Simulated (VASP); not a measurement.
# BaMnO3 (Pm-3m) in VASP: single point with PBEsol

Aim: the single point of BaMnO3 with PBEsol.

Everything below comes from runs of VASP 6.6.1. Logs are shortened: lines on timing, memory, paths and dates and some standing lists are left out, and cuts for length are marked.

**1. The cell of the first run**

Symmetry: Pm-3m, No. 221, cubic system. Conventional cell: a = 4.033 Å, b = 4.033 Å, c = 4.033 Å, α = 90.00°, β = 90.00°, γ = 90.00°. Ba (site symmetry m-3m) has 12 O at 2.85 Å and 8 Mn at 3.49 Å within 3.8 Å. Mn (site symmetry m-3m) has 6 O at 2.02 Å within 2.7 Å. Within 2.7 Å of O (site symmetry 4/mmm) lie 2 Mn at 2.02 Å.

**2. Single point, PBEsol, collinear spin, ferromagnetic start**

The input, INCAR:

```
PREC     = Accurate       # precision mode
ENCUT    = 520            # plane-wave cutoff, eV
EDIFF    = 1E-7           # SCF threshold, eV
ISMEAR   = -1             # smearing method
SIGMA    = 0.1            # smearing width, eV
LREAL    = F              # projectors in reciprocal space
LASPH    = T              # aspherical terms in the spheres
NELM     = 150            # most SCF steps
ALGO     = Normal         # electronic algorithm
ISIF     = 2              # what is computed and relaxed
LWAVE    = F              # write WAVECAR
LCHARG   = T              # write CHGCAR
ISPIN    = 2              # spin polarisation
MAGMOM   = 0 2.8 0 0 0    # initial moments
LORBIT   = 11             # projections on sites
LMAXMIX  = 4              # l up to which the mixer works
GGA      = PS             # functional
LELF     = T              # ELF
LVHAR    = T            
NBANDS   = 32             # bands
```

The input, KPOINTS:

```
regular mesh
0
Gamma
  6 6 6
```

The input, POSCAR:

```
BaMnO3
1.0
    4.0333130000      0.0000000000      0.0000000000
    0.0000000000      4.0333130000      0.0000000000
    0.0000000000      0.0000000000      4.0333130000
Ba Mn O
1 1 3
Direct
    0.5000000000      0.5000000000      0.5000000000
    0.0000000000      0.0000000000      0.0000000000
    0.5000000000      0.0000000000      0.0000000000
    0.0000000000      0.5000000000      0.0000000000
    0.0000000000      0.0000000000      0.5000000000
```

Potentials or basis: VASP PAW PBE potentials, release 64 (Ba_sv, Mn_pv, O).

The run is started by

```bash
$ cat potpaw_PBE.64/Ba_sv/POTCAR potpaw_PBE.64/Mn_pv/POTCAR potpaw_PBE.64/O/POTCAR > POTCAR
$ mpirun -np 1 vasp_std > vasp.out
```

OUTCAR:

```text
PREC = Accurate
   ENCUT = 520
   EDIFF = 1E-7
   ISMEAR = -1
   LREAL = F
   LASPH = T
   NELM = 150
   ISIF = 2
   ISPIN = 2
   LORBIT = 11
   GGA = PS

 ion  position               nearest neighbor table
   1  0.500  0.500  0.500-   3 2.85   4 2.85   5 2.85   3 2.85   4 2.85   3 2.85   5 2.85   3 2.85
                             4 2.85   5 2.85   4 2.85   5 2.85   2 3.49   2 3.49   2 3.49   2 3.49
   2  0.000  0.000  0.000-   3 2.02   4 2.02   5 2.02   5 2.02   4 2.02   3 2.02   1 3.49   1 3.49
                             1 3.49   1 3.49   1 3.49   1 3.49   1 3.49   1 3.49
   3  0.500  0.000  0.000-   2 2.02   2 2.02   1 2.85   1 2.85   1 2.85   1 2.85
   4  0.000  0.500  0.000-   2 2.02   2 2.02   1 2.85   1 2.85   1 2.85   1 2.85
   5  0.000  0.000  0.500-   2 2.02   2 2.02   1 2.85   1 2.85   1 2.85   1 2.85

  LATTYP: Found a simple cubic cell.
 ALAT       =     4.0333130000

  Lattice vectors:

 A1 = (   4.0333130000,   0.0000000000,   0.0000000000)
 A2 = (   0.0000000000,   4.0333130000,   0.0000000000)
 A3 = (   0.0000000000,   0.0000000000,   4.0333130000)

Analysis of symmetry for initial positions (statically):
=====================================================================
 Subroutine PRICEL returns:
 Original cell was already a primitive cell.

 Routine SETGRP: Setting up the symmetry group for a
 simple cubic supercell.

 Subroutine GETGRP returns: Found 48 space group operations
 (whereof 48 operations were pure point group operations)
 out of a pool of 48 trial point group operations.

The static configuration has the point symmetry O_h .

Analysis of symmetry for dynamics (positions and initial velocities):
=====================================================================
 Subroutine PRICEL returns:
 Original cell was already a primitive cell.

 Routine SETGRP: Setting up the symmetry group for a
 simple cubic supercell.

 Subroutine GETGRP returns: Found 48 space group operations
 (whereof 48 operations were pure point group operations)
 out of a pool of 48 trial point group operations.

The dynamic configuration has the point symmetry O_h .

Analysis of structural, dynamic, and magnetic symmetry:
=====================================================================
 Subroutine PRICEL returns:
 Original cell was already a primitive cell.

 Routine SETGRP: Setting up the symmetry group for a
 simple cubic supercell.

 Subroutine GETGRP returns: Found 48 space group operations
 (whereof 48 operations were pure point group operations)
 out of a pool of 48 trial point group operations.
[... 132 lines left out ...]
   LRPA    =     F    only Hartree local field effects (RPA)
 spin polarized calculation
  energy-cutoff  :      520.00
  volume of cell :       65.61
 maximum number of plane-waves:      1791
 NGX is ok and might be reduce to    30
   NGX = 15   NGY = 15   NGZ = 15

 number of electron      41.0000007 magnetization       3.0513045

 Free energy of the ion-electron system (eV)
  ---------------------------------------------------
  ext. energy  EPLUGINS =         0.00000000
  ---------------------------------------------------
  free energy    TOTEN  =       -38.17846662 eV

  energy without entropy =      -38.08381213  energy(sigma->0) =      -38.13113937

 E-fermi :   3.0267     XC(G=0): -11.3715

 val. band max:        3.0163750798   @ k =   0.3333   0.3333   0.0000
 cond. band min:       3.0278488875   @ k =   0.5000   0.5000   0.3333
 fundamental gap:      0.0114738077
 Fermi energy:         3.0266866839

 spin component 1

 k-point     1 :       0.0000    0.0000    0.0000
  band No.  band energies     occupation
      1     -46.9143      1.00000
      2     -46.9143      1.00000
      3     -46.9143      1.00000
      4     -21.8021      1.00000
      5     -14.1823      1.00000
      6     -13.2169      1.00000
[... 689 lines left out ...]
     31      16.7031      0.00000
     32      17.5822      0.00000
 Fermi energy:         3.0266866839

 spin component 2

 k-point     1 :       0.0000    0.0000    0.0000
  band No.  band energies     occupation
      1     -43.6943      1.00000
      2     -43.6943      1.00000
      3     -43.6943      1.00000
      4     -21.7979      1.00000
      5     -14.1271      1.00000
      6     -13.1630      1.00000
[... 689 lines left out ...]
     31      17.0584      0.00000
     32      17.6861      0.00000

------------------------ aborting loop because EDIFF is reached ----------------------------------------

  FORCE on cell =-STRESS in cart. coord.  units (eV):
  Direction    XX          YY          ZZ          XY          YZ          ZX
  --------------------------------------------------------------------------------------
  -------------------------------------------------------------------------------------
  Total       -5.2348579     -5.2348579     -5.2348579     -0.0000000     -0.0000000      0.0000000
  in kB     -127.8290902   -127.8290902   -127.8290902     -0.0000000     -0.0000000      0.0000000
  external PRESSURE =    -127.8290902 kB  Pullay stress =       0.0000000 kB

 VOLUME and BASIS-vectors are now :
 -----------------------------------------------------------------------------
  energy-cutoff  :      520.00
  volume of cell :       65.61
      direct lattice vectors                 reciprocal lattice vectors
     4.033313000  0.000000000  0.000000000     0.247935134  0.000000000  0.000000000
     0.000000000  4.033313000  0.000000000     0.000000000  0.247935134  0.000000000
     0.000000000  0.000000000  4.033313000     0.000000000  0.000000000  0.247935134

 POSITION                                       TOTAL-FORCE (eV/Angst)
 -----------------------------------------------------------------------------------
      2.01666      2.01666      2.01666         0.000000      0.000000      0.000000
      0.00000      0.00000      0.00000         0.000000      0.000000      0.000000
      2.01666      0.00000      0.00000         0.000000      0.000000      0.000000
      0.00000      2.01666      0.00000         0.000000      0.000000      0.000000
      0.00000      0.00000      2.01666         0.000000      0.000000      0.000000
 -----------------------------------------------------------------------------------
    total drift:                                0.000000     -0.000000      0.000000

  FREE ENERGIE OF THE ION-ELECTRON SYSTEM (eV)
  ---------------------------------------------------
  free  energy   TOTEN  =       -38.1784666169 eV

  energy  without entropy=      -38.0838121290  energy(sigma->0) =      -38.13113937

 total charge

# of ion       s       p       d       tot
------------------------------------------
    1        2.000   5.623   0.311   7.934
    2        0.279   6.314   4.805  11.399
    3        1.559   3.367   0.000   4.926
    4        1.559   3.367   0.000   4.926
    5        1.559   3.367   0.000   4.926
--------------------------------------------------
tot          6.958  22.037   5.116  34.111

 magnetization (x)

# of ion       s       p       d       tot
------------------------------------------
    1        0.001  -0.003   0.008   0.006
    2        0.013   0.012   2.893   2.918
    3        0.004   0.002   0.000   0.006
    4        0.004   0.002   0.000   0.006
    5        0.004   0.002   0.000   0.006
--------------------------------------------------
tot          0.025   0.017   2.901   2.943
```

OSZICAR:

```text
N       E                     dE             d eps       ncg     rms          rms(c)
DAV:   1     0.392977701967E+03    0.39298E+03   -0.21286E+04  2560   0.133E+03
DAV:   2    -0.194471117615E+02   -0.41242E+03   -0.38845E+03  2840   0.377E+02
[... 12 lines left out ...]
DAV:  15    -0.381784922590E+02   -0.10453E-03   -0.35255E-04  3048   0.132E-01    0.942E-02
DAV:  16    -0.381784619119E+02    0.30347E-04   -0.13180E-04  3016   0.107E-01    0.421E-02
DAV:  17    -0.381784656492E+02   -0.37373E-05   -0.38006E-06  3096   0.137E-02    0.161E-02
DAV:  18    -0.381784665498E+02   -0.90069E-06   -0.17837E-06  2976   0.120E-02    0.244E-03
DAV:  19    -0.381784667275E+02   -0.17770E-06   -0.22341E-07  2520   0.345E-03    0.361E-03
DAV:  20    -0.381784666216E+02    0.10598E-06   -0.29204E-07  2176   0.498E-03    0.111E-03
DAV:  21    -0.381784666169E+02    0.46457E-08   -0.24298E-08  1624   0.157E-03
   1 F= -.38178467E+02 E0= -.38131139E+02  d E =-.946545E-01  mag=     3.0513
```

stdout:

```text
POSCAR found type information on POSCAR BaMnO
 POSCAR found :  3 types and       5 ions
 scaLAPACK will be used
 -----------------------------------------------------------------------------
|                                                                             |
|                                                                             |
|     You enforced a specific xc type in the INCAR file but a different       |
|     I HOPE YOU KNOW WHAT YOU ARE DOING!                                     |
|                                                                             |
 -----------------------------------------------------------------------------

 LDA part: xc-table for (Slater+PW92), standard interpolation
 POSCAR, INCAR and KPOINTS ok, starting setup
 FFT: planning ... GRIDC
 FFT: planning ... GRID_SOFT
 FFT: planning ... GRID
 WAVECAR not read
 entering main loop
```

Run time: 1.8 min. Hardware: 1 thread of Intel Xeon Platinum 8375C at 2.90GHz (Ice Lake), shared host; peak memory 0.23 GiB.

Results:

```yaml
Free_energy: -38.1785 eV
Pressure: -12.8 GPa
Net_moment: 3.05 μB per cell
Site_moments: Ba +0.01; Mn +2.92; O +0.01 μB
Valence_electrons_inside_the_program's_atomic_spheres: Ba 7.93; Mn 11.40; O 4.93
```

Caveat: the cell stands under tension; the PAW data sets were made with another functional, which shifts forces and pressure a little; spin-orbit coupling is left out, which moves the levels of the heavy elements; a cell with one magnetic atom can't hold antiferromagnetic order, which such compounds often take; semilocal functionals often make such compounds metallic where correlation or magnetic order opens a gap, which also shifts bond lengths.
